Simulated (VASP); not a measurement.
# YRh (Pm-3m) in VASP: further runs

The runs below take YRh through single point, with PBEsol.

Program: VASP 6.6.1. These are calculated values, not measurements. Logs are shortened: lines on timing, memory, paths and dates and some standing lists are left out, and cuts for length are marked.

**1. The cell of the first run**

It takes space group Pm-3m (No. 221, cubic). Conventional cell: a = 3.407 Å, b = 3.407 Å, c = 3.407 Å, α = 90.00°, β = 90.00°, γ = 90.00°. Y (site symmetry m-3m) has 8 Rh at 2.95 Å and 6 Y at 3.41 Å within 3.9 Å. Within 3.9 Å of Rh (site symmetry m-3m) lie 8 Y at 2.95 Å and 6 Rh at 3.41 Å.

**2. Single point, PBEsol**

INCAR reads:

```
SYSTEM = YRh
PREC = Accurate ; ENCUT = 500
EDIFF = 1E-6 ; ISMEAR = 0
SIGMA = 0.1 ; LREAL = .FALSE.
LASPH = .TRUE. ; NELM = 120
ALGO = Normal ; ISIF = 2
LWAVE = .FALSE. ; LCHARG = .FALSE.
GGA = PS ; NBANDS = 20
GGA_COMPAT = .FALSE.
```

KPOINTS reads:

```
regular mesh
0
G
  6 6 6
  0 0 0
```

POSCAR reads:

```
YRh
1.0
    3.4070000000      0.0000000000      0.0000000000
    0.0000000000      3.4070000000      0.0000000000
    0.0000000000      0.0000000000      3.4070000000
Y Rh
1 1
Direct
    0.5000000000      0.5000000000      0.5000000000
    0.0000000000      0.0000000000      0.0000000000
```

Potentials or basis: VASP PAW PBE potentials, release 64 (Y_sv, Rh_pv).

Command:

```
$ cat potpaw_PBE.64/Y_sv/POTCAR potpaw_PBE.64/Rh_pv/POTCAR > POTCAR
$ mpirun -np 1 vasp_std > vasp.out
```

OUTCAR:

```text
SYSTEM = YRh
   PREC = Accurate
   ENCUT = 500
   EDIFF = 1E-6
   ISMEAR = 0
   LREAL = .FALSE.
   LASPH = .TRUE.
   NELM = 120
   ISIF = 2
   GGA = PS

 ion  position               nearest neighbor table
   1  0.500  0.500  0.500-   2 2.95   2 2.95   2 2.95   2 2.95   2 2.95   2 2.95   2 2.95   2 2.95

   2  0.000  0.000  0.000-   1 2.95   1 2.95   1 2.95   1 2.95   1 2.95   1 2.95   1 2.95   1 2.95

  LATTYP: Found a simple cubic cell.
 ALAT       =     3.4070000000

  Lattice vectors:

 A1 = (   3.4070000000,   0.0000000000,   0.0000000000)
 A2 = (   0.0000000000,   3.4070000000,   0.0000000000)
 A3 = (   0.0000000000,   0.0000000000,   3.4070000000)

Analysis of symmetry for initial positions (statically):
=====================================================================
 Subroutine PRICEL returns:
 Original cell was already a primitive cell.

 Routine SETGRP: Setting up the symmetry group for a
 simple cubic supercell.

 Subroutine GETGRP returns: Found 48 space group operations
 (whereof 48 operations were pure point group operations)
 out of a pool of 48 trial point group operations.

The static configuration has the point symmetry O_h .

Analysis of symmetry for dynamics (positions and initial velocities):
=====================================================================
 Subroutine PRICEL returns:
 Original cell was already a primitive cell.

 Routine SETGRP: Setting up the symmetry group for a
 simple cubic supercell.

 Subroutine GETGRP returns: Found 48 space group operations
 (whereof 48 operations were pure point group operations)
 out of a pool of 48 trial point group operations.

The dynamic configuration has the point symmetry O_h .

 Subroutine INISYM returns: Found 48 space group operations
 (whereof 48 operations are pure point group operations),
 and found     1 'primitive' translations

----------------------------------------------------------------------------------------

                                     Primitive cell

  volume of cell :      39.5473

  direct lattice vectors                    reciprocal lattice vectors
     3.407000000  0.000000000  0.000000000     0.293513355  0.000000000  0.000000000
     0.000000000  3.407000000  0.000000000     0.000000000  0.293513355  0.000000000
     0.000000000  0.000000000  3.407000000     0.000000000  0.000000000  0.293513355

  length of vectors
     3.407000000  3.407000000  3.407000000     0.293513355  0.293513355  0.293513355

  position of ions in fractional coordinates (direct lattice)
     0.500000000  0.500000000  0.500000000
     0.000000000  0.000000000  0.000000000

  ion indices of the primitive-cell ions
   primitive index   ion index
                 1           1
                 2           2

----------------------------------------------------------------------------------------

 KPOINTS: regular mesh

Automatic generation of k-mesh.
 Grid dimensions read from file:
 generate k-points for:    6    6    6

 Generating k-lattice:

  Cartesian coordinates                     Fractional coordinates (reciprocal lattice)
     0.048918892  0.000000000  0.000000000     0.166666667  0.000000000  0.000000000
     0.000000000  0.048918892  0.000000000     0.000000000  0.166666667  0.000000000
     0.000000000  0.000000000  0.048918892     0.000000000  0.000000000  0.166666667

  Length of vectors
     0.048918892  0.048918892  0.048918892

  Shift w.r.t. Gamma in fractional coordinates (k-lattice)
     0.000000000  0.000000000  0.000000000

 Subroutine IBZKPT returns following result:
 ===========================================

 Found     20 irreducible k-points:

 Following reciprocal coordinates:
            Coordinates               Weight
  0.000000  0.000000  0.000000      1.000000
  0.166667  0.000000  0.000000      6.000000
  0.333333  0.000000  0.000000      6.000000
  0.500000  0.000000  0.000000      3.000000
  0.166667  0.166667  0.000000     12.000000
  0.333333  0.166667  0.000000     24.000000
[... 12 lines left out ...]
  0.500000  0.500000  0.333333      6.000000
  0.500000  0.500000  0.500000      1.000000
   k-points           NKPTS =     20   k-points in BZ     NKDIM =     20   number of bands    NBANDS=     20
   number of dos      NEDOS =    301   number of ions     NIONS =      2
   total plane-waves  NPLWV =  21952
   dimension x,y,z NGX =    28 NGY =   28 NGZ =   28
   dimension x,y,z NGXF=    56 NGYF=   56 NGZF=   56
   ions per type =               1   1
   NGX,Y,Z   is equivalent  to a cutoff of  13.66, 13.66, 13.66 a.u.
   NGXF,Y,Z  is equivalent  to a cutoff of  27.33, 27.33, 27.33 a.u.
 SYSTEM =  YRh
   PREC   = accura    normal or accurate (medium, high low for compatibility)
   ISTART =      0    job   : 0-new  1-cont  2-samecut
   ICHARG =      2    charge: 1-file 2-atom 10-const
   ISPIN  =      1    spin polarized calculation?
   LNONCOLLINEAR =      F non collinear calculations
   LSORBIT =      F    spin-orbit coupling
   LASPH  =      T    aspherical Exc in radial PAW
   ENCUT  =  500.0 eV  36.75 Ry    6.06 a.u.   6.21  6.21  6.21*2*pi/ulx,y,z
   NELM   =    120;   NELMIN=  2; NELMDL= -5     # of ELM steps
   EDIFF  = 0.1E-05   stopping-criterion for ELM
   LREAL  =      F    real-space projection
   EDIFFG = 0.1E-04   stopping-criterion for IOM
   NSW    =      0    number of steps for IOM
   IBRION =     -1    ionic relax: 0-MD 1-quasi-New 2-CG
   NFREE  =      0    steps in history (QN), initial steepest desc. (CG)
   ISIF   =      2    stress and relaxation
   ISYM   =      2    0-nonsym 1-usesym 2-fastsym
   POTIM  = 0.5000    time-step for ionic-motion
   TEBEG  =    0.0;   TEEND  =   0.0 temperature during run
   PSTRESS=    0.0 pullay stress
   NELECT =      26.0000    total number of electrons
   NUPDOWN=      -1.0000    fix difference up-down
   EMIN   =  10.00;   EMAX   =-10.00  energy-range for DOS
   EFERMI =   0.00;   METHOD = LEGACY
   ISMEAR =     0;   SIGMA  =   0.10  broadening in eV -4-tet -1-fermi 0-gaus
   EFERMI_NEDOS =   21; number of points for ismear=-14 and -15
   IALGO  =     38    algorithm
   IMIX   =      4    mixing-type and parameters
     AMIX     =   0.40;   BMIX     =  1.00
     AMIX_MAG =   1.60;   BMIX_MAG =  1.00
  volume/ion in A,a.u.               =      19.77       133.44
  Fermi-wavevector in a.u.,A,eV,Ry     =   1.423510  2.690044 27.570578  2.026380
  Thomas-Fermi vector in A             =   2.544100
   LORBIT       =      0    0 simple, 1 ext, 2 COOP (PROOUT), +10 PAW based schemes
   GGA     = PS    functional components
   LHFCALC =     F    Hartree Fock is set to
   AEXX    =    0.0000 exact exchange contribution
   IVDW    =     0    specifies the selected vdW correction
   LEPSILON=     F    determine dielectric tensor
   LRPA    =     F    only Hartree local field effects (RPA)
 non-spin polarized calculation
 Gauss-broadening in eV      SIGMA  =   0.10
  energy-cutoff  :      500.00
  volume of cell :       39.55
 maximum number of plane-waves:      1024
 NGX is ok and might be reduce to    28
   NGX = 13   NGY = 13   NGZ = 13

 number of electron      26.0000003 magnetization

 Free energy of the ion-electron system (eV)
  ---------------------------------------------------
  ext. energy  EPLUGINS =         0.00000000
  ---------------------------------------------------
  free energy    TOTEN  =       -16.49785718 eV

  energy without entropy =      -16.48579425  energy(sigma->0) =      -16.49182572

 E-fermi :   6.6243     XC(G=0): -11.8394

 val. band max:        6.6160094604   @ k =   0.5000   0.3333   0.0000
 cond. band min:       6.6699961956   @ k =   0.5000   0.5000   0.3333
 fundamental gap:      0.0539867352
 Fermi energy:         6.6243476146

 k-point     1 :       0.0000    0.0000    0.0000
  band No.  band energies     occupation
      1     -39.2705      2.00000
      2     -39.2705      2.00000
      3     -39.2705      2.00000
      4     -35.4444      2.00000
      5     -15.2728      2.00000
      6     -15.2728      2.00000
[... 12 lines left out ...]
     19      14.5185      0.00000
     20      14.5185      0.00000

 k-point     2 :       0.1667    0.0000    0.0000
  band No.  band energies     occupation
      1     -39.2801      2.00000
      2     -39.2698      2.00000
      3     -39.2698      2.00000
      4     -35.4302      2.00000
      5     -15.4202      2.00000
      6     -15.2651      2.00000
[... 12 lines left out ...]
     19      13.3494      0.00000
     20      16.5248      0.00000

 k-point     3 :       0.3333    0.0000    0.0000
  band No.  band energies     occupation
      1     -39.2991      2.00000
      2     -39.2684      2.00000
      3     -39.2684      2.00000
      4     -35.4019      2.00000
      5     -15.7020      2.00000
      6     -15.2496      2.00000
[... 12 lines left out ...]
     19      12.8092      0.00000
     20      19.4296      0.00000

 k-point     4 :       0.5000    0.0000    0.0000
  band No.  band energies     occupation
      1     -39.3086      2.00000
      2     -39.2676      2.00000
      3     -39.2676      2.00000
      4     -35.3877      2.00000
      5     -15.8371      2.00000
      6     -15.2419      2.00000
[... 12 lines left out ...]
     19      13.6079      0.00000
     20      19.4265      0.00000

 k-point     5 :       0.1667    0.1667    0.0000
  band No.  band energies     occupation
      1     -39.2803      2.00000
      2     -39.2775      2.00000
      3     -39.2691      2.00000
      4     -35.4178      2.00000
      5     -15.4228      2.00000
      6     -15.3910      2.00000
[... 12 lines left out ...]
     19      14.2008      0.00000
     20      15.8469      0.00000
[... 261 lines left out ...]
      6     -15.5924      2.00000
[... 12 lines left out ...]
     19      14.9633      0.00000
     20      17.1013      0.00000

 k-point    18 :       0.5000    0.3333    0.3333
  band No.  band energies     occupation
      1     -39.2971      2.00000
      2     -39.2885      2.00000
      3     -39.2880      2.00000
      4     -35.3359      2.00000
      5     -15.7144      2.00000
      6     -15.5842      2.00000
[... 12 lines left out ...]
     19      14.3702      0.00000
     20      14.7615      0.00000

 k-point    19 :       0.5000    0.5000    0.3333
  band No.  band energies     occupation
      1     -39.2958      2.00000
      2     -39.2958      2.00000
      3     -39.2874      2.00000
      4     -35.3261      2.00000
      5     -15.7015      2.00000
      6     -15.7015      2.00000
[... 12 lines left out ...]
     19      14.7682      0.00000
     20      14.7682      0.00000

 k-point    20 :       0.5000    0.5000    0.5000
  band No.  band energies     occupation
      1     -39.2948      2.00000
      2     -39.2948      2.00000
      3     -39.2948      2.00000
      4     -35.3154      2.00000
      5     -15.6938      2.00000
      6     -15.6938      2.00000
[... 12 lines left out ...]
     19      15.6878      0.00000
     20      15.6878      0.00000

------------------------ aborting loop because EDIFF is reached ----------------------------------------

  FORCE on cell =-STRESS in cart. coord.  units (eV):
  Direction    XX          YY          ZZ          XY          YZ          ZX
  --------------------------------------------------------------------------------------
  -------------------------------------------------------------------------------------
  Total       -0.6645468     -0.6645468     -0.6645468      0.0000000     -0.0000000     -0.0000000
  in kB      -26.9227702    -26.9227702    -26.9227702      0.0000000     -0.0000000     -0.0000000
  external PRESSURE =     -26.9227702 kB  Pullay stress =       0.0000000 kB

 VOLUME and BASIS-vectors are now :
 -----------------------------------------------------------------------------
  energy-cutoff  :      500.00
  volume of cell :       39.55
      direct lattice vectors                 reciprocal lattice vectors
     3.407000000  0.000000000  0.000000000     0.293513355  0.000000000  0.000000000
     0.000000000  3.407000000  0.000000000     0.000000000  0.293513355  0.000000000
     0.000000000  0.000000000  3.407000000     0.000000000  0.000000000  0.293513355

 POSITION                                       TOTAL-FORCE (eV/Angst)
 -----------------------------------------------------------------------------------
      1.70350      1.70350      1.70350         0.000000      0.000000      0.000000
      0.00000      0.00000      0.00000         0.000000      0.000000      0.000000
 -----------------------------------------------------------------------------------
    total drift:                               -0.000000      0.000000      0.000000

  FREE ENERGIE OF THE ION-ELECTRON SYSTEM (eV)
  ---------------------------------------------------
  free  energy   TOTEN  =       -16.4978571835 eV

  energy  without entropy=      -16.4857942475  energy(sigma->0) =      -16.49182572
```

Run time: 34 s. Hardware: 1 thread of AMD EPYC 7R13, shared host; peak memory 0.18 GiB.

What came out:

```yaml
Free_energy: -16.4979 eV
Pressure: -2.7 GPa
Band_gap_on_the_k_mesh: zero (bands 13 and 14 overlap by 0.86 eV)
```

Caveat: the PAW data sets were made with another functional, which shifts forces and pressure a little.

**3. Single point, PBEsol**

This run uses another cell than the first one, of 19.37 Å³/atom.

INCAR reads:

```
ALGO = Normal ; EDIFF = 1E-6
ENCUT = 500 ; GGA = PS
GGA_COMPAT = False ; ISIF = 2
ISMEAR = 0 ; LASPH = True
LCHARG = True ; LELF = True
LREAL = False ; LVHAR = True
LWAVE = False ; NBANDS = 20
NELM = 120 ; PREC = Accurate
SIGMA = 0.1
```

KPOINTS reads:

```
k-points
0
Gamma
  12 12 12
```

POSCAR reads:

```
YRh
1.0
    3.3833961201      0.0000000000      0.0000000000
    0.0000000000      3.3833961201      0.0000000000
    0.0000000000      0.0000000000      3.3833961201
Y Rh
1 1
Direct
    0.5000000000      0.5000000000      0.5000000000
    0.0000000000      0.0000000000      0.0000000000
```

Potentials or basis: VASP PAW PBE potentials, release 64 (Y_sv, Rh_pv).

Command:

```
$ cat potpaw_PBE.64/Y_sv/POTCAR potpaw_PBE.64/Rh_pv/POTCAR > POTCAR
$ mpirun -np 1 vasp_std > vasp.out
```

It took 1.7 min on 1 thread of AMD EPYC 7R13, shared host; peak memory 0.22 GiB.

It converged, with:

| Property | Result |
| --- | --- |
| Free energy | -16.5705 eV |
| Pressure | -0.1 GPa |
| Band gap on the k mesh | zero (bands 13 and 14 overlap by 0.89 eV) |

Levels at points of the mesh, in eV from the Fermi level:
```
           k point  band 10  band 11  band 12  band 13  band 14  band 15  band 16  band 17
(0.00, 0.00, 0.00)    -4.03    -1.71    -1.71    -1.71     2.25     2.25     6.07     6.07
(0.50, 0.00, 0.00)    -2.53    -1.85    -1.85    -1.36     0.34     0.46     2.36     2.36
(0.50, 0.50, 0.00)    -2.70    -2.70    -0.69     0.24     1.87     1.87     2.96     5.52
(0.50, 0.50, 0.50)    -2.45    -1.07    -1.07    -1.07    -0.65    -0.65     5.05     7.03
```

Caveat: the PAW data sets were made with another functional, which shifts forces and pressure a little.

(Continued in part 2 of 2.)

The gap in the log of VASP goes by the Fermi energy; the results here count the filled bands.